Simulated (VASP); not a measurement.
Wanted: the native input for a VASP 6.6.1 run.

```yaml
Task: relaxation of the atoms
Functional: PBE
Dispersion: D2
Potentials_or_basis: VASP PAW PBE potentials, release 64 (In_d, Sc_sv)
Cutoff: 520 eV
k_mesh: 6 × 6 × 1
Occupations: fermi-dirac, width 0.05 eV
Spin: no spin polarisation
Dipole_correction: yes
Atoms_held_fixed_from_0: "[0, 3, 1]"
Further_INCAR_settings: ALGO = Fast; EDIFF = 1e-06; IBRION = 2; EDIFFG = -0.005; NSW = 60
```

The structure of ScIn lies in POSCAR:

```
ScIn
1.0
    3.1949435800      0.0000000000      0.0000000000
    0.0000000000      3.1949435800      0.0000000000
    0.0000000000      0.0000000000     25.9493383500
In Sc
3 3
Selective dynamics
Direct
    0.5000000000      0.5000000000      0.2890247103  F F F
    0.5000000000      0.5000000000      0.4578049421  F F F
    0.5000000000      0.5000000000      0.6265851738  T T T
    0.0000000000      0.0000000000      0.3734148262  F F F
    0.0000000000      0.0000000000      0.5421950579  T T T
    0.0000000000      0.0000000000      0.7109752897  T T T
```

These files were run (other wordings do the same):

INCAR

```
  PREC = Accurate
  ENCUT = 520
  EDIFF = 1E-6
  ISMEAR = -1
  SIGMA = 0.05
  LREAL = False
  LASPH = True
  NELM = 100
  ALGO = Fast
  ISIF = 2
  LWAVE = False
  LCHARG = False
  LDIPOL = True
  IDIPOL = 3
  DIPOL = 0.5 0.5 0.500
  GGA = PE
  IVDW = 1
  IBRION = 2
  NSW = 60
  EDIFFG = -0.005
```

KPOINTS

```
Automatic mesh
0
Gamma
  6 6 1
```

Potentials or basis: VASP PAW PBE potentials, release 64 (In_d, Sc_sv).

The run is started by

```sh
$ cat potpaw_PBE.64/In_d/POTCAR potpaw_PBE.64/Sc_sv/POTCAR > POTCAR
$ mpirun -np 1 vasp_std > vasp.out
```

Results of the run:

The energy gained by relaxing is 1.7 meV/atom and the ionic steps are 13. The band gap on the k mesh is none (metal or under the smearing width) and the dispersion energy per atom is -0.496 eV.

Caveat: atom-pairwise D2, TS and ULG terms overbind metals.

Run time: 14 min on 1 thread of AMD EPYC 9R45 96-Core Processor (Zen 5), on a shared host, peak memory 0.36 GiB.
